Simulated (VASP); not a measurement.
# MnSb: convergence, magnetic anisotropy

MnSb, P6_3/mmc (no. 194), 4 atoms in the cell. PBE, DFT+U, spin-orbit coupling, magnetic anisotropy; PAW potentials Sb, Mn_pv (PBE set). VASP 6.6.1.

Wanted: anisotropy within 0.1 meV per magnetic atom.

U: 4 eV on Mn d; Moments started: parallel; LDAUTYPE: 2.

POSCAR:
```
MnSb
1.0
    4.1500000000      0.0000000000      0.0000000000
   -2.0750000000      3.5940054257      0.0000000000
    0.0000000000      0.0000000000      5.7800000000
Sb Mn
2 2
Direct
    0.6666666667      0.3333333333      0.7500000000
    0.3333333333      0.6666666667      0.2500000000
    0.0000000000      0.0000000000      0.5000000000
    0.0000000000      0.0000000000      0.0000000000
```

The series start from Method: self-consistent; Symmetry (ISYM): -1; SCF threshold (eV): 1e-7; Cutoff (eV): 430; Smearing width (eV): 0.05; k-point spacing (1/Å): 0.38. Each series keeps the choices made before it, and each single choice may use up half of a tolerance. Times cover all steps of a run.

## Method

| Method | Anisotropy, largest deviation (meV per magnetic atom) | Time (s) |
|---|---|---|
| self-consistent | 0.00 | 1440 |
| fixed density | 0.03 | 254 |

## Symmetry (ISYM)

| Symmetry (ISYM) | Anisotropy, largest deviation (meV per magnetic atom) | Time (s) |
|---|---|---|
| -1 | 0.00 | 254 |
| 2 | 0.00 | 96 |

## SCF threshold (eV)

| SCF threshold (eV) | Anisotropy, largest deviation (meV per magnetic atom) | Time (s) |
|---|---|---|
| 1e-5 | 0.00 | 74 |
| 1e-6 | 0.00 | 79 |
| 1e-7 | 0.00 | 96 |
| 1e-8 (reference) | 0.00 | 100 |

## Cutoff (eV)

| Cutoff (eV) | Anisotropy, largest deviation (meV per magnetic atom) | Time (s) |
|---|---|---|
| 300 | 0.00 | 46 |
| 360 | 0.14 | 63 |
| 430 | 0.04 | 74 |
| 520 | 0.17 | 97 |
| 600 (reference) | 0.00 | 126 |

## Smearing width (eV)

| Smearing width (eV) | Anisotropy, largest deviation (meV per magnetic atom) | Time (s) |
|---|---|---|
| 0.2 | 0.63 | 125 |
| 0.1 | 0.27 | 128 |
| 0.05 | 0.12 | 126 |
| 0.02 (reference) | 0.00 | 125 |

These runs use the 5 × 5 × 3 mesh, and narrower widths need denser meshes.

## k-point spacing (1/Å)

| k-point spacing (1/Å) | Anisotropy, largest deviation (meV per magnetic atom) | Time (s) |
|---|---|---|
| 0.5 | 1.12 | 100 |
| 0.38 | 2.14 | 125 |
| 0.28 | 0.87 | 284 |
| 0.21 (reference) | 0.00 | 648 |

## Question

The rows run from the loosest to the tightest (no order: method, symmetry). For each series: choose the loosest value from which every tighter one stays within half of the tolerance; where there is no order, keep the first row unless others stay within half of the tolerance and take at least 30 % less time, and then take the fastest.

## Answer

- Method: fixed density
- Symmetry (ISYM): 2
- SCF threshold (eV): 1e-5
- Cutoff (eV): 600, the tightest run, since the next looser one is off by more than half of the tolerance (convergence isn't shown beyond it)
- Smearing width (eV): 0.02, the tightest run, since the next looser one is off by more than half of the tolerance (convergence isn't shown beyond it)
- k-point spacing (1/Å): 0.21, the tightest run, since the next looser one is off by more than half of the tolerance (convergence isn't shown beyond it)

A joint check of all choices isn't shown.

## The input

INCAR.step1:
```
SYSTEM = MnSb
PREC = Accurate
ENCUT = 600
EDIFF = 1E-5
NELM = 200
ALGO = Normal
ISMEAR = 0
SIGMA = 0.02
LREAL = .False.
LASPH = .True.
LMAXMIX = 4
LORBIT = 11
LWAVE = .False.
LCHARG = .True.
GGA = PE
GGA_COMPAT = .False.
ISYM = 2
LDAU = .True.
LDAUTYPE = 2
LDAUL = -1 2
LDAUU = 0 4
LDAUJ = 0 0
LDAUPRINT = 1
ISPIN = 2
MAGMOM = 0 0 5 5
NBANDS = 28
```

INCAR.step2, as INCAR.step1 but for:
```
- LCHARG = .True.
- ISPIN = 2
- MAGMOM = 0 0 5 5
- NBANDS = 28
+ LCHARG = .False.
+ LSORBIT = .True.
+ LORBMOM = .True.
+ MAGMOM = 0 0 0 0 0 0 0 0 5 0 0 5
+ SAXIS = 0 0 1
+ ICHARG = 11
+ NBANDS = 56
```

INCAR.step3, as INCAR.step2 but for:
```
- SAXIS = 0 0 1
+ SAXIS = 1 0 0
```

KPOINTS:
```
Automatic mesh
0
Gamma
  9 9 6
  0 0 0
```

Commands (each step's output is kept before the next begins):
```
cat potpaw_PBE.64/Sb/POTCAR potpaw_PBE.64/Mn_pv/POTCAR > POTCAR
cp INCAR.step1 INCAR
mpirun -np 8 vasp_std > vasp.out
cp INCAR.step2 INCAR
mpirun -np 8 vasp_ncl > vasp.out
cp INCAR.step3 INCAR
mpirun -np 8 vasp_ncl > vasp.out
```

Limits: Only one order of the moments was run; the dipole interaction of the moments (shape anisotropy) isn't included.

The chosen input took VASP 6.6.1 648 s on 8 cores (Intel Xeon Platinum 8259CL @ 2.50GHz (Skylake/Cascade Lake)), a shared host.

## An input that fails: one starting moment a site in a spinor run

VASP's message: ERROR: You have set 4 value(s) for MAGMOM; however for noncollinear calculations (LNONCOLLINEAR=T), MAGMOM has to be a list of 3*NIONS values. NIONS=4 in your calculation.

Directions run: 2 becomes 0.

Changes against the starting input:
```
(step 2)
- NELM = 200
- MAGMOM = 0 0 0 0 0 0 0 0 5 0 0 5
+ NELM = 60
+ MAGMOM = 0 0 5 5
```
